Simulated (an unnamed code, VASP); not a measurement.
## Cross-check of BeTe between VASP and the unnamed code

Aim: how closely do two programs agree when they are given the same cell, functional and k mesh?

Calculated with the unnamed code; plane waves, with VASP 6.6.1 beside it; relaxation of cell and atoms at LDA and relaxation of cell and atoms at r2SCAN with rVV10.

The database entry behind the starting cell differs from later determinations by our own check (an axis about 1.5 % short against later determinations), so it need not match the best structure at ambient conditions.

## Step 1: Set-up

The structure is cubic, space group F-43m (No. 216). Conventional cell: a = 5.540 Å, b = 5.540 Å, c = 5.540 Å, α = 90.00°, β = 90.00°, γ = 90.00°. Te has 4 Be at 2.40 Å nearest. Nearest to Be lie 4 Te at 2.40 Å. Farther neighbours and most contacts between anions are not listed.

## Step 2: unnamed code: relaxation of cell and atoms, LDA

The unnamed code runs on its default PAW (the set named soft_2) files.

The relaxed volume is the usual yardstick between codes: its relative difference is about their pressure difference at one cell divided by the bulk modulus.

Contents of input.yaml:

```yaml
crystal:
  lattice:
    - [0.0, 2.77, 2.77]
    - [2.77, 0.0, 2.77]
    - [2.77, 2.77, 0.0]
  atoms:
    - { symbol: Te, position: [0.75, 0.75, 0.75] }
    - { symbol: Be, position: [0.0, 0.0, 0.0] }
hamiltonian:
  xc: lda
  pseudopotentials: { kind: paw }
kpoints:
  mp_grid: { grid: [6, 6, 6] }
scf:
  occupations: { method: gaussian, width: 0.03 }
relax:
  f_tol: 0.01
  max_steps: 60
  cell: { stress_tol: 0.05 }
output:
  forces: true
  stress: true
```

Launch:

```console
> dft run input.yaml --threads 4 --pin off --max-ram 9216MiB --backend cpu --events-out ev --progress --plain --runs-dir out
```

Numbers of over 12 decimals in the logs are rounded to 6 here.

The log of the run:

```text
Engine: dft, aarch64-unknown-linux-gnu
Pseudopotentials: kind: paw
Pseudopotential: Te, paw, valence charge 16, recommended cutoff 420 eV (normal), Te.paw
Pseudopotential: Be, paw, valence charge 2, recommended cutoff 420 eV (normal), Be.paw
Functional definition: SPW92
  exchange = slater_x
  correlation = pw_c
Crystal: 2 atoms, lattice volume = 42.508 Å³
Basis set: ecut = 420 eV, 869 PW (Γ)
Bands: 13, of which v1, the nominal top of the filled ones, is band 9 counted from 1 (8 counted from 0)
Symmetry: 24 space group operations
Space group: F-43m (ITA 216), of the structure as read, at distance tolerance 3.5e-5 Å
k-points: 16 of 216 (time reversal used)
Non-local potential: Te, projectors of the file, l = 0: 2, l = 1: 2, l = 2: 2, l = 3: 2
Non-local potential: Be, projectors of the file, l = 0: 2, l = 1: 2, l = 2: 1
PAW form: soft (Blöchl's): semilocal exchange-correlation on the pseudo side does not see the compensation charge
PAW frozen core: Te, regenerated for the run's functional, and the local potential with it (the file was generated under x = pbe(κ = 0.804, μ = 0.219515), c = pbe(β = 0.066725))
PAW frozen core: Be, regenerated for the run's functional, and the local potential with it (the file was generated under x = pbe(κ = 0.804, μ = 0.219515), c = pbe(β = 0.066725))
PAW one-centre angular grid: Te, 590 points (default); XC on 64 Gauss nodes
PAW one-centre angular grid: Be, 110 points (default); XC on 64 Gauss nodes
Initial density: superposition of atomic densities (neutral atoms: chi_scale 0, normalization atom), corrected by the library's trained network
Initial wavefunctions: pseudopotential atomic-orbital guess
Functional: x = slater, c = lda
SCF iter   1: F=—  HF=-6916.147552 eV  |F-HF|=—  |Δ(HF+E_count)|=         —  Δρ=4.86e-3  dr2=7.95e-3  ethr=1.77e-3  ⟨swp⟩=6.6  Hψ=1327  notcnv=0
preconditioner: auto → none  [insulator: Δε(μ)=1.801 eV  Ē_g=10.548 eV  σ=0.030 eV  W_gap=1.00  n_scr=14 (ndim 8)  ℏωp=16.1 eV  f_vac=0.007  D(μ)=0.00/eV (n_scr^D=0)  ε∞_Penn≈3.3]
SCF iter   2: F=—  HF=-6916.144819 eV  |F-HF|=—  |Δ(HF+E_count)|=   2.73e-3  Δρ=2.00e-3  dr2=6.68e-4  ethr=4.42e-5  ⟨swp⟩=2.1  Hψ=414  notcnv=0
SCF iter   3: F=—  HF=-6916.144479 eV  |F-HF|=—  |Δ(HF+E_count)|=   3.41e-4  Δρ=7.65e-4  dr2=1.09e-4  ethr=3.71e-6  ⟨swp⟩=2.1  Hψ=352  notcnv=0
SCF iter   4: F=—  HF=-6916.144465 eV  |F-HF|=—  |Δ(HF+E_count)|=   1.36e-5  Δρ=1.24e-4  dr2=4.12e-6  ethr=6.07e-7  ⟨swp⟩=1.9  Hψ=263  notcnv=0
SCF iter   5: F=—  HF=-6916.144462 eV  |F-HF|=—  |Δ(HF+E_count)|=   2.88e-6  Δρ=1.43e-5  dr2=9.10e-8  ethr=2.29e-8  ⟨swp⟩=2.6  Hψ=361  notcnv=0
SCF iter   6: F=-6916.144462 eV  HF=-6916.144462 eV  |F-HF|=8.37e-11  |Δ(HF+E_count)|=   2.00e-8  Δρ=1.08e-6  dr2=3.55e-10  ethr=5.06e-10  ⟨swp⟩=2.9  Hψ=752  notcnv=0
SCF 1 converged in 6 iterations: F = -6916.144462 eV  dr2 = 3.55e-10
  greatest PAW one-centre occupation: 0.999 electrons in one spin orbital (limit 2), on the Te atom at site 0 (counted from 0), in its partial waves of l = 2
relax step   1: F+E_penalty+E_count = -6916.14446200 eV  Δ(F+E_penalty+E_count) = +0.000e0 eV  max|allowed force component| = 1.342e-16 eV/Å  Δτ_max = 0.0000 Å  P = +0.554 GPa  Ω = 42.508 Å³  (6 SCF iters, dr2 threshold 1.00e-7 eV, accepted)
[...]
relax step   2: F+E_penalty+E_count = -6916.14493382 eV  Δ(F+E_penalty+E_count) = -4.718e-4 eV  max|allowed force component| = 2.255e-17 eV/Å  Δτ_max = 0.0000 Å  P = -0.171 GPa  Ω = 42.988 Å³  energy of the carried Pulay correction = -9.204e-5 eV  (4 SCF iters, dr2 threshold 2.00e-7 eV, accepted)
[...]
relax step   3: F+E_penalty+E_count = -6916.14501699 eV  Δ(F+E_penalty+E_count) = -8.317e-5 eV  max|allowed force component| = 4.857e-17 eV/Å  Δτ_max = 0.0000 Å  P = -0.002 GPa  Ω = 42.874 Å³  energy of the carried Pulay correction = -7.027e-5 eV  (4 SCF iters, dr2 threshold 7.27e-8 eV, accepted)
[...]
relax step   4: F+E_penalty+E_count = -6916.14508252 eV  Δ(F+E_penalty+E_count) = -6.554e-5 eV  max|allowed force component| = 4.973e-17 eV/Å  Δτ_max = 0.0000 Å  P = -0.002 GPa  Ω = 42.874 Å³  stress off target by 1.66e-3 GPa  SCF on the basis re-selected at this cell (its energy is not comparable with the rows above)  (5 SCF iters)
basis re-selected at this cell: Δ(F+E_penalty+E_count) = -6.554e-5 eV, ΔP = +0.000 GPa vs the last step (what re-selecting the basis moved, of the pressure what is left beyond the Pulay correction that the steps carried, after the strain that the cell walked since its last selection, with what the two solves' SCF thresholds leave and, on support functions, any second-order correction that the steps lacked; it is no m [...]
SCF converged after 5 iterations
Free energy (F): -6916.145083 eV
Harris-Foulkes:  -6916.145083 eV  (|F-HF|=2.73e-12)
Internal energy: -6916.145083 eV  (E = F + TS)
E sigma→0 (E₀):  -6916.145083 eV
Fermi energy:    8.600246 eV
--- Per-component energies (eV) ---
  E_band       = -263.755759
  E_kinetic    = 202.287649
  E_local      = -1342.772733  (includes V_loc(G=0)·N_el)
  E_nonlocal   = -299.280184
  E_hartree    = 843.680557
  E_xc         = -143.366779
  E_vxc        = -125.673909  (∫ρ·V_xc dr)
  E_paw        = -4566.095473  (= ΣΔE_a)
  E_vpaw       = -385.677574  (= ΣTr[D̂ρ^β])
  E_aug_tail   = -0.000187  (compensation charges beyond the density's cutoff)
  E_ewald      = -1611.306881
  E_core_change = 0.708948  (= ΣΔE_core)
  E_smearing   = -0.000000  (= −TS)
  E_closure    = -0.000000  (closes the sum)
  Σ components = -6916.145083   (vs F -6916.145083, Δ=0.00e0)
--- Forces (eV/Å), atoms counted from 1 ---
  atom   1  Te     0.00000000     0.00000000     0.00000000
  atom   2  Be     0.00000000     0.00000000     0.00000000
  max |Σ_I F_I| component: 1.32e-16 eV/Å
--- Stress (GPa, compression-positive) ---
       -0.001655      -0.000000      -0.000000
       -0.000000      -0.001655      -0.000000
       -0.000000       0.000000      -0.001655
  P = ⅓ Tr σ = -0.0017 GPa (-0.017 kbar)
--- Relaxed structure (3 steps of the walk, 3 accepted, 1 SCFs on fresh bases) ---
  F+E_penalty+E_count = -6916.14508252 eV   max|allowed force component| = 4.973e-17 eV/Å   (the final SCF, on the basis selected at the relaxed cell)
  cell:  # Å, volume = 42.8737 Å³
    - [0, 2.777923, 2.777923]
    - [2.777923, 0, 2.777923]
    - [2.777923, 2.777923, 0]
  atoms:
    - { symbol: Te, position: [0.75, 0.75, 0.75] }
    - { symbol: Be, position: [0, 0, 0] }
```

The job ended after 1 s (4 threads of Arm Neoverse V2, shared host; peak memory 0.3 GiB; 3 s of CPU time).

## Step 3: VASP: relaxation of cell and atoms, LDA

The same cell, functional (in two slightly different forms), mesh and smearing now go to VASP, with its own data sets and cutoff.

Lines of VASP's logs that name or quote its potential files are left out.

Contents of INCAR:

```
SYSTEM = BeTe
PREC = Accurate
ENCUT = 450
EDIFF = 1E-06
NELM = 100
ISMEAR = 0
SIGMA = 0.03
LREAL = .FALSE.
ALGO = Normal
GGA = CA
NBANDS = 10
LORBIT = 11
LWAVE = .FALSE.
LCHARG = .FALSE.
KPAR = 2
IBRION = 2
NSW = 50
ISIF = 3
EDIFFG = -0.01
```

Contents of POSCAR:

```
BeTe
1.0
    0.0000000000      2.7700000000      2.7700000000
    2.7700000000      0.0000000000      2.7700000000
    2.7700000000      2.7700000000      0.0000000000
Te Be
1 1
Direct
    0.7500000000      0.7500000000      0.7500000000
    0.0000000000      0.0000000000      0.0000000000
```

Contents of KPOINTS:

```
Automatic mesh
0
Gamma
6 6 6
0 0 0
```

The projector-augmented-wave data sets are Te and Be (LDA family, release 64).

Launch:

```console
> mpirun -np 2 vasp_std
```

The log of the run:

```text
[banner, memory and clock lines left out]
running    2 mpi-ranks, on    1 nodes
 distrk:  each k-point on    1 cores,    2 groups
 distr:  one band on    1 cores,    1 groups

 POSCAR found type information on POSCAR TeBe
 POSCAR found :  2 types and       2 ions
 LDA part: xc-table for (Slater(with rela. corr.)+CA(PZ))
 , standard interpolation
 POSCAR, INCAR and KPOINTS ok, starting setup
 FFT: planning ... GRIDC
 FFT: planning ... GRID_SOFT
 FFT: planning ... GRID
 WAVECAR not read
 entering main loop
       N       E                     dE             d eps       ncg     rms          rms(c)
DAV:   1     0.159215792578E+02    0.15922E+02   -0.31641E+03   320   0.583E+02
DAV:   2    -0.809427477410E+01   -0.24016E+02   -0.23244E+02   450   0.875E+01
DAV:   3    -0.893557296098E+01   -0.84130E+00   -0.84037E+00   376   0.181E+01
DAV:   4    -0.894425783256E+01   -0.86849E-02   -0.86831E-02   376   0.226E+00
DAV:   5    -0.894442157478E+01   -0.16374E-03   -0.16374E-03   410   0.268E-01    0.453E+00
DAV:   6    -0.877490608146E+01    0.16952E+00   -0.19427E-01   358   0.173E+00    0.263E+00
DAV:   7    -0.871950237656E+01    0.55404E-01   -0.14569E-01   370   0.169E+00    0.486E-01
DAV:   8    -0.871864308687E+01    0.85929E-03   -0.65900E-03   354   0.470E-01    0.115E-01
DAV:   9    -0.871870058296E+01   -0.57496E-04   -0.20840E-04   376   0.990E-02    0.387E-02
DAV:  10    -0.871870396421E+01   -0.33813E-05   -0.24511E-05   354   0.241E-02    0.154E-02
DAV:  11    -0.871870381535E+01    0.14887E-06   -0.85517E-07   280   0.585E-03
   1 F= -.87187038E+01 E0= -.87187038E+01  d E =-.871870E+01
 curvature:   0.00 expect dE= 0.000E+00 dE for cont linesearch  0.000E+00
 trial: gam= 0.00000 g(F)=  0.168E-46 g(S)=  0.358E-02 ort = 0.000E+00 (trialstep = 0.100E+01)
 search vector abs. value=  0.358E-02
 bond charge predicted
       N       E                     dE             d eps       ncg     rms          rms(c)
DAV:   1    -0.872540167889E+01   -0.66977E-02   -0.98787E-02   344   0.133E+00    0.357E-01
DAV:   2    -0.872109403085E+01    0.43076E-02   -0.93261E-03   338   0.466E-01    0.186E-01
DAV:   3    -0.872008161507E+01    0.10124E-02   -0.40638E-03   344   0.264E-01    0.823E-02
DAV:   4    -0.872003737275E+01    0.44242E-04   -0.11163E-04   350   0.662E-02    0.736E-02
DAV:   5    -0.872000839276E+01    0.28980E-04   -0.47689E-05   350   0.321E-02    0.116E-02
DAV:   6    -0.872000793355E+01    0.45922E-06   -0.35350E-06   346   0.956E-03
   2 F= -.87200079E+01 E0= -.87200079E+01  d E =-.130412E-02
 trial-energy change:   -0.001304  1 .order   -0.001335   -0.003576    0.000905
 step:   0.7911(harm=  0.7980)  dis= 0.00000  next Energy=    -8.720103 (dE=-0.140E-02)
 bond charge predicted
       N       E                     dE             d eps       ncg     rms          rms(c)
DAV:   1    -0.872033786250E+01   -0.32947E-03   -0.43307E-03   344   0.280E-01    0.742E-02
DAV:   2    -0.872015022652E+01    0.18764E-03   -0.40238E-04   330   0.966E-02    0.386E-02
DAV:   3    -0.872010590090E+01    0.44326E-04   -0.17809E-04   344   0.553E-02    0.178E-02
DAV:   4    -0.872010399346E+01    0.19074E-05   -0.49067E-06   352   0.139E-02    0.157E-02
DAV:   5    -0.872010272256E+01    0.12709E-05   -0.21585E-06   334   0.681E-03    0.233E-03
DAV:   6    -0.872010269642E+01    0.26135E-07   -0.17143E-07   172   0.211E-03
   3 F= -.87201027E+01 E0= -.87201027E+01  d E =-.139888E-02
 curvature:  -0.40 expect dE=-0.707E-09 dE for cont linesearch -0.707E-09
 trial: gam=-0.00070 g(F)=  0.461E-47 g(S)=  0.177E-08 ort = 0.252E-05 (trialstep = 0.958E+00)
 search vector abs. value=  0.100E-09
 reached required accuracy - stopping structural energy minimisation
```

Hardware: 2 MPI ranks of Intel Xeon Platinum 8259CL at 2.50GHz (Skylake/Cascade Lake), shared host.

OUTCAR, selected parts (step 3):

```text
ion  position               nearest neighbor table
   1  0.750  0.750  0.750-   2 2.40   2 2.40   2 2.40   2 2.40
   2  0.000  0.000  0.000-   1 2.40   1 2.40   1 2.40   1 2.40

  LATTYP: Found a face centered cubic cell.
 ALAT       =     5.5400000000

 Subroutine GETGRP returns: Found 24 space group operations
 (whereof 24 operations were pure point group operations)

The static configuration has the point symmetry T_d .

 Found     16 irreducible k-points:

   k-points           NKPTS =     16   k-points in BZ     NKDIM =     16   number of bands    NBANDS=     10

   dimension x,y,z NGX =    28 NGY =   28 NGZ =   28
   dimension x,y,z NGXF=    56 NGYF=   56 NGZF=   56

   ENCUT  =  450.0 eV  33.07 Ry    5.75 a.u.   6.78  6.78  6.78*2*pi/ulx,y,z

   NELECT =       8.0000    total number of electrons

 k-points in reciprocal lattice and weights: Automatic mesh
   0.00000000  0.00000000  0.00000000       0.005
   0.16666667  0.00000000  0.00000000       0.037
   0.33333333  0.00000000  0.00000000       0.037
   0.50000000  0.00000000  0.00000000       0.019
   0.16666667  0.16666667  0.00000000       0.028
   0.33333333  0.16666667  0.00000000       0.111
   0.50000000  0.16666667  0.00000000       0.111
  -0.33333333  0.16666667  0.00000000       0.111
  -0.16666667  0.16666667  0.00000000       0.056
[...]
-0.33333333  0.33333333  0.16666667       0.111
  -0.33333333  0.50000000  0.16666667       0.056

 average (electrostatic) potential at core
       1 -89.2675       2 -31.7145

 E-fermi :   5.5392

 k-point     1 :       0.0000    0.0000    0.0000
  band No.  band energies     occupation
      1      -7.1993      2.00000
      2       5.3649      2.00000
      3       5.3649      2.00000
      4       5.3649      2.00000
      5       8.9170      0.00000
      6       8.9170      0.00000
      7       8.9170      0.00000
      8       9.3588      0.00000
      9      13.5970      0.00000
    ...

 k-point     2 :       0.1667    0.0000    0.0000
  band No.  band energies     occupation
      1      -6.9279      2.00000
      2       3.2941      2.00000
      3       4.9612      2.00000
      4       4.9612      2.00000
      5       8.8531      0.00000
      6       9.4829      0.00000
      7       9.4829      0.00000
      8      11.2964      0.00000
      9      14.1861      0.00000
    ...

 k-point     3 :       0.3333    0.0000    0.0000
  band No.  band energies     occupation
      1      -6.2443      2.00000
      2       0.7328      2.00000
      3       4.3933      2.00000
      4       4.3933      2.00000
      5       8.6115      0.00000
      6       9.9409      0.00000
      7       9.9409      0.00000
      8      13.0444      0.00000
      9      14.7514      0.00000
    ...

  Total        0.0001566      0.0001566      0.0001566      0.0000000      0.0000000      0.0000000
  in kB        0.0058276      0.0058276      0.0058276      0.0000000      0.0000000      0.0000000
  external PRESSURE =       0.0058276 kB  Pullay stress =       0.0000000 kB

  energy-cutoff  :      450.00
  volume of cell :       43.05
      direct lattice vectors                 reciprocal lattice vectors
     0.000000000  2.781749714  2.781749714    -0.179742986  0.179742986  0.179742986
     2.781749714  0.000000000  2.781749714     0.179742986 -0.179742986  0.179742986
     2.781749714  2.781749714  0.000000000     0.179742986  0.179742986 -0.179742986

 POSITION                                       TOTAL-FORCE (eV/Angst)
 -----------------------------------------------------------------------------------
      4.17262      4.17262      4.17262         0.000000      0.000000      0.000000
      0.00000      0.00000      0.00000        -0.000000     -0.000000     -0.000000
 -----------------------------------------------------------------------------------
    total drift:                               -0.000000     -0.000000     -0.000000

  FREE ENERGIE OF THE ION-ELECTRON SYSTEM (eV)
  ---------------------------------------------------
  free  energy   TOTEN  =        -8.7201026964 eV

  energy  without entropy=       -8.7201026964  energy(sigma->0) =       -8.72010270

 reached required accuracy - stopping structural energy minimisation

 total charge
# of ion       s       p       d       tot
------------------------------------------
    1        1.336   2.168   0.037   3.541
    2        0.375   0.603   0.000   0.978
--------------------------------------------------
tot          1.711   2.771   0.037   4.519

[... 3 further parts left out ...]
```

CONTCAR:

```
BeTe
   1.00000000000000
     0.0000000000000000    2.7817497136460752    2.7817497136460752
     2.7817497136460752    0.0000000000000000    2.7817497136460752
     2.7817497136460752    2.7817497136460752    0.0000000000000000
  Te              Be
     1     1
Direct
     0.7500000000000000    0.7500000000000000    0.7500000000000000
     0.0000000000000000    0.0000000000000000    0.0000000000000000
```

The run keeps the 24 symmetry operations of its start, so it cannot find a distortion of lower symmetry.

## Step 4: Differences

Known differences besides the PAW data sets themselves: the two LDA forms differ slightly; both relaxations stop at a tolerance, which leaves soft axes loose, and VASP keeps its plane-wave basis; the data sets hold 18 valence electrons in the unnamed code (default PAW (the set named soft_2) files) and 8 in VASP; the cutoff is 420 eV in the unnamed code and 450 eV in VASP; the unnamed code makes its cores anew for this functional, VASP keeps those of its LDA data sets; the unnamed code adds a Pulay correction to the stress that steers its cell, VASP none. Total energies have different zeros and are not compared.

Both answers:

```tsv
quantity	unnamed code	VASP	difference
volume (Å³)	42.87	43.05	-0.41 %
edge a after relaxation, in the typed setting (Å)	3.929	3.934	-0.14 %
```

The walks stopped with 0.00 GPa left in the unnamed code and 0.00 GPa in VASP; each walk ends within a tolerance, so the volume difference is uncertain by about these residues over the bulk modulus, most in soft cells.

(Continued in part 2 of 2.)

[Lines on the potential files, build, host, timing and source positions are cut from VASP's logs without a mark.]

[Logs are printed without paths, hosts, clocks, repeated set-up lines and the standing remarks that a program may print on its own settings, such as how far it seeks lower states.]

[Hosts, paths, dates, database ids (printed as entryN), source tags and the programs' standing remarks are cut or masked in the printed files.]
